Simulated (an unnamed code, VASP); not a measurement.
# TiO2 (Rutile): VASP beside the unnamed code, part 3 of 3

One calculation is typed for both programs; each brings its own data sets. How far apart do they land? The cell is taken from a series of runs on this material, whose earlier steps may have relaxed, scaled, displaced or heated it; both programs get it as it stands.

VASP 6.6.1 and the unnamed code.

So far: Starting point; VASP: zone-centre phonons, PBE.

### Step 3. The unnamed code: zone-centre phonons, PBE

Level of this step: the unnamed code beside VASP: Kohn-Sham DFT, plane waves, PBE (unnamed code).

The unnamed code runs on its PAW soft_1 files.

The same cell, functional and mesh now go to the unnamed code, which takes its cutoff from its data sets.

Input file input.yaml:

```yaml
crystal:
  lattice:
    - [4.6242520446, 0.0, 0.0]
    - [0.0, 4.6242520446, 0.0]
    - [0.0, 0.0, 2.9585673842]
  atoms:
    - { symbol: O, position: [0.304712933, 0.304712933, 0.0] }
    - { symbol: O, position: [0.195287067, 0.804712933, 0.5] }
    - { symbol: O, position: [0.695287067, 0.695287067, 0.0] }
    - { symbol: O, position: [0.804712933, 0.195287067, 0.5] }
    - { symbol: Ti, position: [0.0, 0.0, 0.0] }
    - { symbol: Ti, position: [0.5, 0.5, 0.5] }
kpoints:
  mp_grid: { grid: [8, 8, 12] }
hamiltonian:
  xc: pbe
  pseudopotentials: { kind: paw, paw: { folder: soft_1 } }
scf:
  occupations: { method: fixed }
output:
  eigenvalues: true
phonons:
  method: dfpt
  dielectric: true
  rigid_motions: translations
```

Command:

```
dft run input.yaml --threads 4 --pin off --max-ram 16384MiB --backend cpu --events-out ev --progress --plain --runs-dir out
```

Numbers of over 12 decimals in the logs are rounded to 6 here.

Output:

```text
Engine: dft, x86_64-unknown-linux-gnu
Pseudopotentials: kind: paw
Pseudopotential: O, paw, valence charge 6, recommended cutoff 420 eV (normal), soft_1/O.paw
Pseudopotential: Ti, paw, valence charge 12, recommended cutoff 420 eV (normal), soft_1/Ti.paw
Functional definition: PBE
  parameter kappa = 0.804
  parameter beta = 0.066725
  exchange = pbe_x(kappa = kappa, mu = beta*pi^2/3)
  correlation = pbe_c(beta = beta)
Crystal: 6 atoms, lattice volume = 63.265 Å³
Basis set: ecut = 420 eV, 1217 PW (Γ), exchange–correlation on 64×64×40 points (8 copies of the dense FFT grid, shifted against one another)
Bands: 30, of which v1, the nominal top of the filled ones, is band 24 counted from 1 (23 counted from 0)
Symmetry: 16 space group operations
k-points: 388 of 768 (irreducible under 1 space group operation, time reversal used)
Non-local potential: O, projectors of the file, l = 0: 2, l = 1: 2, l = 2: 1
Non-local potential: Ti, projectors of the file, l = 0: 3, l = 1: 2, l = 2: 3, l = 3: 1
PAW form: soft (Blöchl's): semilocal exchange-correlation on the pseudo side does not see the compensation charge
PAW one-centre angular grid: O, 110 points (default); XC on 64 Gauss nodes
PAW one-centre angular grid: Ti, 590 points (default); XC on 64 Gauss nodes
Initial density: superposition of atomic densities (chi_scale 0.1, normalization cell, long waves kept (reshape's long-wave potential 0.00 eV rms))
Initial wavefunctions: pseudopotential atomic-orbital guess
Functional: x = pbe(κ = 0.804, μ = 0.219515), c = pbe(β = 0.066725)
SCF iter   1: F=—  HF=-7277.504268 eV  |F-HF|=—  |Δ(HF+E_count)|=         —  Δρ=6.33e-2  dr2=2.47e0  ethr=3.10e-3  ⟨swp⟩=3.8  Hψ=36720  notcnv=0  defer=811
preconditioner: auto → Resta (q_TF=auto, 2.606 Å⁻¹)  ε∞=8.6  [insulator: Δε(μ)=2.095 eV  Ē_g=9.609 eV  n_scr=18 (ndim 8)  ℏωp=26.4 eV  f_vac=0.000  ε∞_Penn≈8.6]
SCF iter   2: F=—  HF=-7277.346239 eV  |F-HF|=—  |Δ(HF+E_count)|=   1.58e-1  Δρ=3.77e-2  dr2=7.22e-1  ethr=3.10e-3  ⟨swp⟩=2.1  Hψ=20699  notcnv=0  defer=579
SCF iter   3: F=—  HF=-7277.318247 eV  |F-HF|=—  |Δ(HF+E_count)|=   2.80e-2  Δρ=2.29e-2  dr2=3.48e-1  ethr=1.50e-3  ⟨swp⟩=2.0  Hψ=17392  notcnv=0  defer=615
SCF iter   4: F=—  HF=-7277.306360 eV  |F-HF|=—  |Δ(HF+E_count)|=   1.19e-2  Δρ=4.89e-3  dr2=1.40e-2  ethr=7.25e-4  ⟨swp⟩=2.0  Hψ=19005  notcnv=0  defer=752
SCF iter   5: F=—  HF=-7277.314260 eV  |F-HF|=—  |Δ(HF+E_count)|=   7.90e-3  Δρ=1.77e-3  dr2=2.31e-3  ethr=2.92e-5  ⟨swp⟩=2.0  Hψ=17546  notcnv=0  defer=1516
SCF iter   6: F=—  HF=-7277.315583 eV  |F-HF|=—  |Δ(HF+E_count)|=   1.32e-3  Δρ=3.33e-4  dr2=5.33e-5  ethr=4.81e-6  ⟨swp⟩=2.0  Hψ=16717  notcnv=0  defer=1548
SCF iter   7: F=—  HF=-7277.315648 eV  |F-HF|=—  |Δ(HF+E_count)|=   6.53e-5  Δρ=6.82e-5  dr2=2.93e-6  ethr=1.11e-7  ⟨swp⟩=2.0  Hψ=17331  notcnv=0  defer=566
SCF iter   8: F=—  HF=-7277.315652 eV  |F-HF|=—  |Δ(HF+E_count)|=   4.48e-6  Δρ=1.81e-5  dr2=1.83e-7  ethr=6.11e-9  ⟨swp⟩=2.4  Hψ=18690  notcnv=0  defer=567
SCF iter   9: F=—  HF=-7277.315653 eV  |F-HF|=—  |Δ(HF+E_count)|=   4.74e-8  Δρ=2.72e-6  dr2=3.61e-9  ethr=3.82e-10  ⟨swp⟩=2.0  Hψ=14724  notcnv=0  defer=567
SCF iter  10: F=—  HF=-7277.315653 eV  |F-HF|=—  |Δ(HF+E_count)|=   2.16e-9  Δρ=6.96e-7  dr2=2.78e-10  ethr=7.53e-12  ⟨swp⟩=2.5  Hψ=19508  notcnv=0  defer=567
SCF iter  11: F=-7277.315653 eV  HF=-7277.315653 eV  |F-HF|=3.18e-11  |Δ(HF+E_count)|=  4.27e-11  Δρ=2.74e-7  dr2=4.26e-11  ethr=1.00e-12  ⟨swp⟩=10.9  Hψ=60690  notcnv=0
SCF 1 converged in 11 iterations: F = -7277.315653 eV  dr2 = 4.26e-11
  greatest PAW one-centre occupation: 0.999 electrons in one spin orbital (limit 2), on the Ti atom at site 5 (counted from 0), in its partial waves of l = 0
DFPT response loops at Γ: preconditioner auto → Resta (q_TF=auto, 2.606 Å⁻¹)  ε∞=5.7 (no band partly filled); β = 1.00, the filter's whole step (`scf.mixing.beta` (0.50) is not read by the response loops at its default; to damp them type it under 1.00, their step now; it binds the ground state too); Broyden in place of MSR1
── the response to a field inside a basis, on 8×8×12 k-points: an SCF that follows is theirs, and a resumed run solves both again ──
Bands: 25, of which v1, the nominal top of the filled ones, is band 24 counted from 1 (23 counted from 0)
k-points: 60 of 768
Initial density: handed on by an earlier stage of this run
Initial wavefunctions: pseudopotential atomic-orbital guess (no wavefunctions were taken with the density)
Eigensolver: Dense (60 Hₖ)
SCF iter   1: F=—  HF=-7277.301526 eV  |F-HF|=—  |Δ(HF+E_count)|=         —  Δρ=3.36e-4  dr2=1.35e-5  ethr=1.00e-1
preconditioner: auto → Resta (q_TF=auto, 2.606 Å⁻¹)  ε∞=10.4  [insulator: Δε(μ)=1.972 eV  Ē_g=8.625 eV  n_scr=18 (ndim 8)  ℏωp=26.4 eV  f_vac=0.021  ε∞_Penn≈10.4]
SCF iter   2: F=—  HF=-7277.301534 eV  |F-HF|=—  |Δ(HF+E_count)|=   8.22e-6  Δρ=1.74e-4  dr2=9.78e-6  ethr=2.82e-8
SCF iter   3: F=—  HF=-7277.301537 eV  |F-HF|=—  |Δ(HF+E_count)|=   2.59e-6  Δρ=8.80e-5  dr2=1.34e-6  ethr=2.04e-8
SCF iter   4: F=-7277.301537 eV  HF=-7277.301537 eV  |F-HF|=1.89e-9  |Δ(HF+E_count)|=   4.94e-7  Δρ=9.58e-6  dr2=5.43e-8  ethr=2.79e-9
SCF 1 converged in 4 iterations: F = -7277.301537 eV  dr2 = 5.43e-8
  greatest PAW one-centre occupation: 0.999 electrons in one spin orbital (limit 2), on the Ti atom at site 4 (counted from 0), in its partial waves of l = 0
DFPT response loops at Γ: preconditioner auto → Resta (q_TF=auto, 2.606 Å⁻¹)  ε∞=5.5 (no band partly filled); β = 1.00, the filter's whole step (`scf.mixing.beta` (0.50) is not read by the response loops at its default; to damp them type it under 1.00, their step now; it binds the ground state too); Broyden in place of MSR1
SCF converged after 11 iterations
Free energy (F): -7277.315653 eV
Harris-Foulkes:  -7277.315653 eV  (|F-HF|=3.18e-11)
Internal energy: -7277.315653 eV  (E = F + TS)
E sigma→0 (E₀):  -7277.315653 eV
Fermi energy:    8.842944 eV
--- Per-component energies (eV) ---
  E_band       = -403.795568
  E_kinetic    = 1230.845227
  E_local      = -3219.175628  (includes V_loc(G=0)·N_el)
  E_nonlocal   = 322.700661
  E_hartree    = 1216.178063
  E_xc         = -520.323607
  E_vxc        = -658.499778  (∫ρ·V_xc dr)
  E_paw        = -2729.624911  (= ΣΔE_a)
  E_vpaw       = -512.025031  (= ΣTr[D̂ρ^β])
  E_aug_tail   = 0.002964  (compensation charges beyond the density's cutoff)
  E_ewald      = -3577.918423
  E_smearing   = -0.000000  (= −TS)
  E_closure    = 0.000000  (closes the sum)
  Σ components = -7277.315653   (vs F -7277.315653, Δ=0.00e0)
--- Band table (eV; the first three rows and the last of 388) ---
  k-point 0: bands = [... 20 lower, 8.1751, 8.4124, 8.4124, 8.8429, 10.7110, 10.9943, 11.2590, 11.3457, ... 2 higher]
  k-point 1: bands = [... 20 lower, 7.8706, 8.2714, 8.2714, 8.8159, 10.8947, 11.0661, 11.2085, 11.4352, ... 2 higher]
  k-point 2: bands = [... 20 lower, 7.1861, 7.8966, 7.8966, 8.6995, 11.1051, 11.2182, 11.2739, 11.6652, ... 2 higher]
  k-point 387: bands = [... 20 lower, 7.6036, 7.6036, 8.1770, 8.1770, 11.4262, 11.4262, 12.0330, 12.0330, ... 2 higher]
--- Phonons (Γ-DFPT): 4 representative perturbations + reference, on 388 of 768 k-points (Σ response iterations 14) ---
  k mesh reduced under 1 symmetry operation, with k and −k counted as one. Each operation leaves every solved perturbation unchanged. A smaller set is not considered because the run solves the response to a homogeneous field
  ASR residual: 1.107e-4 → 0.000e0 eV/Å²; symmetrization residual: 6.962e-6 eV/Å²
  ASR residual per site (eV/Å²): 1.11e-4 1.11e-4 1.11e-4 1.11e-4 1.06e-4 1.06e-4
  Γ frequencies (cm⁻¹): -77.45 -22.18 -22.18 0.00 0.00 0.00 33.37 143.27 360.47 360.47 364.66 418.96 436.05 436.05 472.48 472.48 576.21 782.85
  ε∞ (high-frequency dielectric tensor):
        7.342389     0.000000     0.000000
        0.000000     7.342389     0.000000
        0.000000     0.000000     8.841082
  softest optical mode at Γ: -77.45 cm⁻¹; the repairs (sum rule, projections) moved no ω² at Γ by more than (2.02 cm⁻¹)²
  Born effective charges Z* (e; rows j = field, columns β = displacement):
    site 0:
        -3.12830   -1.78947   -0.00000
        -1.78947   -3.12830   -0.00000
        -0.00000   -0.00000   -3.85567
    site 1:
        -3.12830    1.78947   -0.00000
         1.78947   -3.12830   -0.00000
        -0.00000   -0.00000   -3.85567
    site 2:
        -3.12830   -1.78947   -0.00000
        -1.78947   -3.12830   -0.00000
        -0.00000   -0.00000   -3.85567
    site 3:
        -3.12830    1.78947    0.00000
         1.78947   -3.12830   -0.00000
        -0.00000   -0.00000   -3.85567
    site 4:
         6.25661    1.01871    0.00000
         1.01871    6.25661    0.00000
         0.00000    0.00000    7.71134
    site 5:
         6.25661   -1.01871    0.00000
        -1.01871    6.25661    0.00000
         0.00000    0.00000    7.71134
  Z* charge neutrality: 4.826e-3 e pre-enforcement
  solved inside a basis spanned on kpoints, on 8×8×12 k-points, its susceptibility summed on 10×10×16: ε∞ is read to err by 2.7e-2, Z* by 2.6e-2 e (field_mesh: kpoints solves on kpoints); Z* is corrected for what the basis lacks
  optical modes at Γ without the LO–TO term, one row a degenerate level:
      ω (cm⁻¹)  modes    IR ((D/Å)²/amu)
        -77.45      1           143.0703
        -22.18      2           189.7428
         33.37      1             0.0000
[...]
optical modes at Γ + LO–TO along q̂ = [1.0000, 0.0000, 0.0000]:
      ω (cm⁻¹)  modes    IR ((D/Å)²/amu)
[...]
optical modes at Γ + LO–TO along q̂ = [0.0000, 1.0000, 0.0000]:
      ω (cm⁻¹)  modes    IR ((D/Å)²/amu)
[...]
optical modes at Γ + LO–TO along q̂ = [0.0000, 0.0000, 1.0000]:
      ω (cm⁻¹)  modes    IR ((D/Å)²/amu)
[...]
360.47      2             5.7765
        364.66      1             0.0000
        418.96      1             0.0000
        436.05      2             0.0000
        472.48      2            31.7862
        576.21      1             0.0000
        734.55      1           143.0703
        782.85      1             0.0000
```

It took 53 s on 4 threads of AMD EPYC 9R45 (Zen 5), shared host; peak memory 3.4 GiB.

The column dr2 measures how far the density is from self-consistency, as an energy; F and HF (Harris–Foulkes) agree once it is small.

### Step 4. Side by side

Known differences besides the potentials themselves: fixed occupations in the unnamed code, narrow Gaussian smearing in VASP; VASP's response is taken on the typed mesh, the unnamed code refines its own for the field response alone; the cutoff is 420 eV in the unnamed code and 600 eV in VASP. Total energies have different zeros and are not compared.

Both answers:

| quantity | unnamed code | VASP | difference |
| --- | --- | --- | --- |
| ε∞ xx | 7.34 | 7.39 | -0.63 % |
| ε∞ yy | 7.34 | 7.39 | -0.63 % |
| ε∞ zz | 8.84 | 8.91 | -0.78 % |
| Born charge of O1 (mean of the diagonal) (e) | -3.37 | -3.38 | +0.01 |
| Born charge of Ti5 (mean of the diagonal) (e) | 6.74 | 6.76 | -0.02 |

Zone-centre modes by rising frequency (cm⁻¹; imaginary ones negative):

| program | modes |
| --- | --- |
| unnamed code | -77.5, -22.2, -22.2, 0.0, 0.0, 0.0, 33.4, 143.3, 360.5, 360.5, 364.7, 419.0, 436.1, 436.1, 472.5, 472.5, 576.2, 782.9 |
| VASP | -44.6, -0.1, -0.1, 0.4, 58.4, 60.4, 60.4, 140.0, 362.7, 362.7, 367.9, 418.1, 439.0, 439.0, 475.9, 475.9, 580.9, 783.5 |

The two lists differ in the order or number of single and degenerate modes, so they aren't paired one by one; the r.m.s. figure in the results sets the two lists side by side in order.

### Step 5. Results

```yaml
r_m_s_difference_of_the_optical_zone_centre_modes_each_program_s_sorted_by_frequency_zone_centre_phonons_pbe: 32 cm⁻¹
difference_in_eps_infinity_zz_zone_centre_phonons_pbe: -0.8 %
```

The r.m.s. difference of the optical zone-centre modes, each program's sorted by frequency is 32 cm⁻¹ (zone-centre phonons, PBE). Among the rows given in per cent, the largest difference of the zone-centre phonons, PBE pair is in ε∞ zz, -0.8 %. What causes the difference of the zone-centre phonons, PBE pair stays open here. Such differences can come from data sets, numerical settings and the points named under the comparisons, not from the functional's error against experiment.

[Lines on the potential files, build, host, timing and source positions are cut from VASP's logs without a mark.]

[Logs are printed without paths, hosts, clocks, repeated set-up lines and the standing remarks that a program may print on its own settings, such as how far it seeks lower states.]

[Hosts, paths, dates, database ids (printed as entryN), source tags and the programs' standing remarks are cut or masked in the printed files.]

[VASP runs that did not converge can be left out without a line of their own.]
